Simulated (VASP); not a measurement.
**KCaF$_{3}$ in VASP 6.6.1, single-point calculation**

INCAR

```
LCHARG = .FALSE.
ENCUT = 520
EDIFF = 1E-7
LWAVE = .FALSE.
IBRION = -1
NSW = 0
NELM = 71
SIGMA = 0.02
LREAL = .FALSE.
LASPH = .TRUE.
PREC = Accurate
ISIF = 2
NBANDS = 28
ISMEAR = -1
GGA = PE
```

KPOINTS

```
KPOINTS created by Atomic Simulation Environment
0
Gamma
3 3 3
0 0 0
```

POSCAR

```
K  Ca F
 1.0000000000000000
     7.9436799999999996    0.0000000000000000    0.0000000000000000
     0.0000000000000000    8.3450799999999994    0.0000000000000000
     0.0000000000000000    0.0000000000000000    8.3450799999999994
 K   Ca  F
   1   1   3
Cartesian
  3.9718399999999998  4.1725399999999988  4.1725399999999988
  0.0000000000000000  0.0000000000000000  0.0000000000000000
  0.0000000000000000  4.1725399999999988  0.0000000000000000
  0.0000000000000000  0.0000000000000000  4.1725399999999988
  3.9718399999999998  0.0000000000000000  0.0000000000000000
```

The recommended PBE PAW datasets give the neutral cell 40 valence electrons.

Command

```
mpirun -np 1 vasp_std
```

OSZICAR

```
N       E                     dE             d eps       ncg     rms          rms(c)
DAV:   1     0.340033601784E+03    0.34003E+03   -0.15216E+04   392   0.106E+03
DAV:   2     0.331780814038E+02   -0.30686E+03   -0.29778E+03   500   0.259E+02
DAV:   3    -0.217819760434E+02   -0.54960E+02   -0.54807E+02   404   0.107E+02
DAV:   4    -0.238228573023E+02   -0.20409E+01   -0.20369E+01   560   0.182E+01
DAV:   5    -0.238521129220E+02   -0.29256E-01   -0.29235E-01   472   0.227E+00    0.139E+01
DAV:   6    -0.150318040334E+02    0.88203E+01   -0.31217E+01   376   0.218E+01    0.595E+00
DAV:   7    -0.138642101299E+02    0.11676E+01   -0.19113E+00   476   0.556E+00    0.381E+00
DAV:   8    -0.130232435299E+02    0.84097E+00   -0.11809E+00   396   0.680E+00    0.106E+00
DAV:   9    -0.130911096411E+02   -0.67866E-01   -0.28012E-01   508   0.167E+00    0.152E+00
DAV:  10    -0.132569190638E+02   -0.16581E+00   -0.94501E-01   396   0.315E+00    0.223E+00
...
DAV:  15    -0.130996343735E+02    0.46446E-02   -0.26261E-02   420   0.450E-01    0.129E-01
DAV:  16    -0.130997837252E+02   -0.14935E-03   -0.25803E-03   412   0.200E-01    0.700E-02
DAV:  17    -0.130998144954E+02   -0.30770E-04   -0.85244E-05   424   0.370E-02    0.639E-02
DAV:  18    -0.130998042014E+02    0.10294E-04   -0.65039E-04   420   0.696E-02    0.438E-02
DAV:  19    -0.130997727544E+02    0.31447E-04   -0.63152E-05   416   0.310E-02    0.184E-02
DAV:  20    -0.130997669930E+02    0.57613E-05   -0.18920E-05   456   0.116E-02    0.200E-03
DAV:  21    -0.130997675233E+02   -0.53022E-06   -0.18085E-06   404   0.484E-03    0.342E-03
DAV:  22    -0.130997672756E+02    0.24768E-06   -0.30583E-07   324   0.221E-03    0.163E-03
DAV:  23    -0.130997671868E+02    0.88809E-07   -0.15787E-07   288   0.114E-03
   1 F= -.13099767E+02 E0= -.13099767E+02  d E =-.104448E-08
```

From OUTCAR

```
k-points           NKPTS =      6   k-points in BZ     NKDIM =      6   number of bands    NBANDS=     28

   NELECT =      40.0000    total number of electrons

   dimension x,y,z NGX =    60 NGY =   64 NGZ =   64
   dimension x,y,z NGXF=   120 NGYF=  128 NGZF=  128

  energy-cutoff  :      520.00
  volume of cell :      553.20
      direct lattice vectors                 reciprocal lattice vectors
     7.943680000  0.000000000  0.000000000     0.125886239  0.000000000  0.000000000
     0.000000000  8.345080000  0.000000000     0.000000000  0.119831086  0.000000000
     0.000000000  0.000000000  8.345080000     0.000000000  0.000000000  0.119831086

 k-points in reciprocal lattice and weights: KPOINTS created by Atomic Simulation Env
   0.00000000  0.00000000  0.00000000       0.037
   0.33333333  0.00000000  0.00000000       0.074
   0.00000000  0.33333333  0.00000000       0.148
   0.33333333  0.33333333  0.00000000       0.296
   0.00000000  0.33333333  0.33333333       0.148
   0.33333333  0.33333333  0.33333333       0.296

 E-fermi :  -3.3376

 k-point     1 :       0.0000    0.0000    0.0000
  band No.  band energies     occupation
      1     -48.7395      2.00000
      2     -36.1687      2.00000
      3     -29.6327      2.00000
      4     -29.6327      2.00000
      5     -29.6147      2.00000
      6     -22.4536      2.00000
      7     -22.2415      2.00000
      8     -22.2412      2.00000
      9     -19.6007      2.00000
     10     -19.6001      2.00000
     11     -19.6001      2.00000
     12      -4.3314      2.00000
     13      -4.0877      2.00000
     14      -4.0877      2.00000
     15      -3.9818      2.00000
     16      -3.9818      2.00000
     17      -3.7937      2.00000
     18      -3.7937      2.00000
     19      -3.7913      2.00000
     20      -3.7810      2.00000
     21      -2.9370      0.00000
     22      -2.8997      0.00000
     23      -2.8900      0.00000
     24      -2.8752      0.00000
     25      -2.8752      0.00000
     26      -2.8483      0.00000
     27      -1.2637      0.00000
     28       0.3794      0.00000

 k-point     2 :       0.3333    0.0000    0.0000
  band No.  band energies     occupation
      1     -48.7395      2.00000
      2     -36.1687      2.00000
      3     -29.6326      2.00000
      4     -29.6326      2.00000
      5     -29.6147      2.00000
      6     -22.4534      2.00000
      7     -22.2413      2.00000
      8     -22.2411      2.00000
      9     -19.6007      2.00000
     10     -19.6001      2.00000
     11     -19.6001      2.00000
     12      -4.4074      2.00000
     13      -4.0828      2.00000
     14      -4.0828      2.00000
     15      -3.9910      2.00000
     16      -3.9910      2.00000
     17      -3.7983      2.00000
     18      -3.7936      2.00000
     19      -3.7936      2.00000
     20      -3.7828      2.00000
     21      -2.9002      0.00000
     22      -2.8994      0.00000
     23      -2.8896      0.00000
     24      -2.8673      0.00000
     25      -2.8673      0.00000
     26      -2.6586      0.00000
     27      -1.2644      0.00000
     28       0.2923      0.00000

 ...

  Total       -7.3076401     -6.5150439     -6.5150439     -0.0000000      0.0000000     -0.0000000
  in kB      -21.1643524    -18.8688390    -18.8688390     -0.0000000      0.0000000     -0.0000000
  external PRESSURE =     -19.6340101 kB  Pullay stress =       0.0000000 kB

 POSITION                                       TOTAL-FORCE (eV/Angst)
 -----------------------------------------------------------------------------------
      3.97184      4.17254      4.17254         0.000000      0.000000      0.000000
      0.00000      0.00000      0.00000         0.000000      0.000000      0.000000
      0.00000      4.17254      0.00000         0.000000      0.000000      0.000000
      0.00000      0.00000      4.17254         0.000000      0.000000      0.000000
      3.97184      0.00000      0.00000         0.000000      0.000000      0.000000
 -----------------------------------------------------------------------------------
    total drift:                                0.000000     -0.000000     -0.000000

  FREE ENERGIE OF THE ION-ELECTRON SYSTEM (eV)
  ---------------------------------------------------
  free  energy   TOTEN  =       -13.0997671868 eV

  energy  without entropy=      -13.0997671857  energy(sigma->0) =      -13.09976719
```

It converged. Results: gap between bands v and c on the k mesh 0.84 eV; least direct gap on the k mesh 0.84 eV; pressure -2.0 GPa. Band v is the last that the valence electrons fill when counted band by band, and c is the next.

These settings aren't sound, so the numbers aren't properties of the crystal.

The fault: cell typed in bohr.

On sound settings PBE gives a gap of 6.55 eV on its mesh and a pressure of 5.9 GPa for the intended cell.

The run took about 3.1 min on one core of a shared host (Intel Xeon Platinum 8488C) and held 0.56 GiB at most.
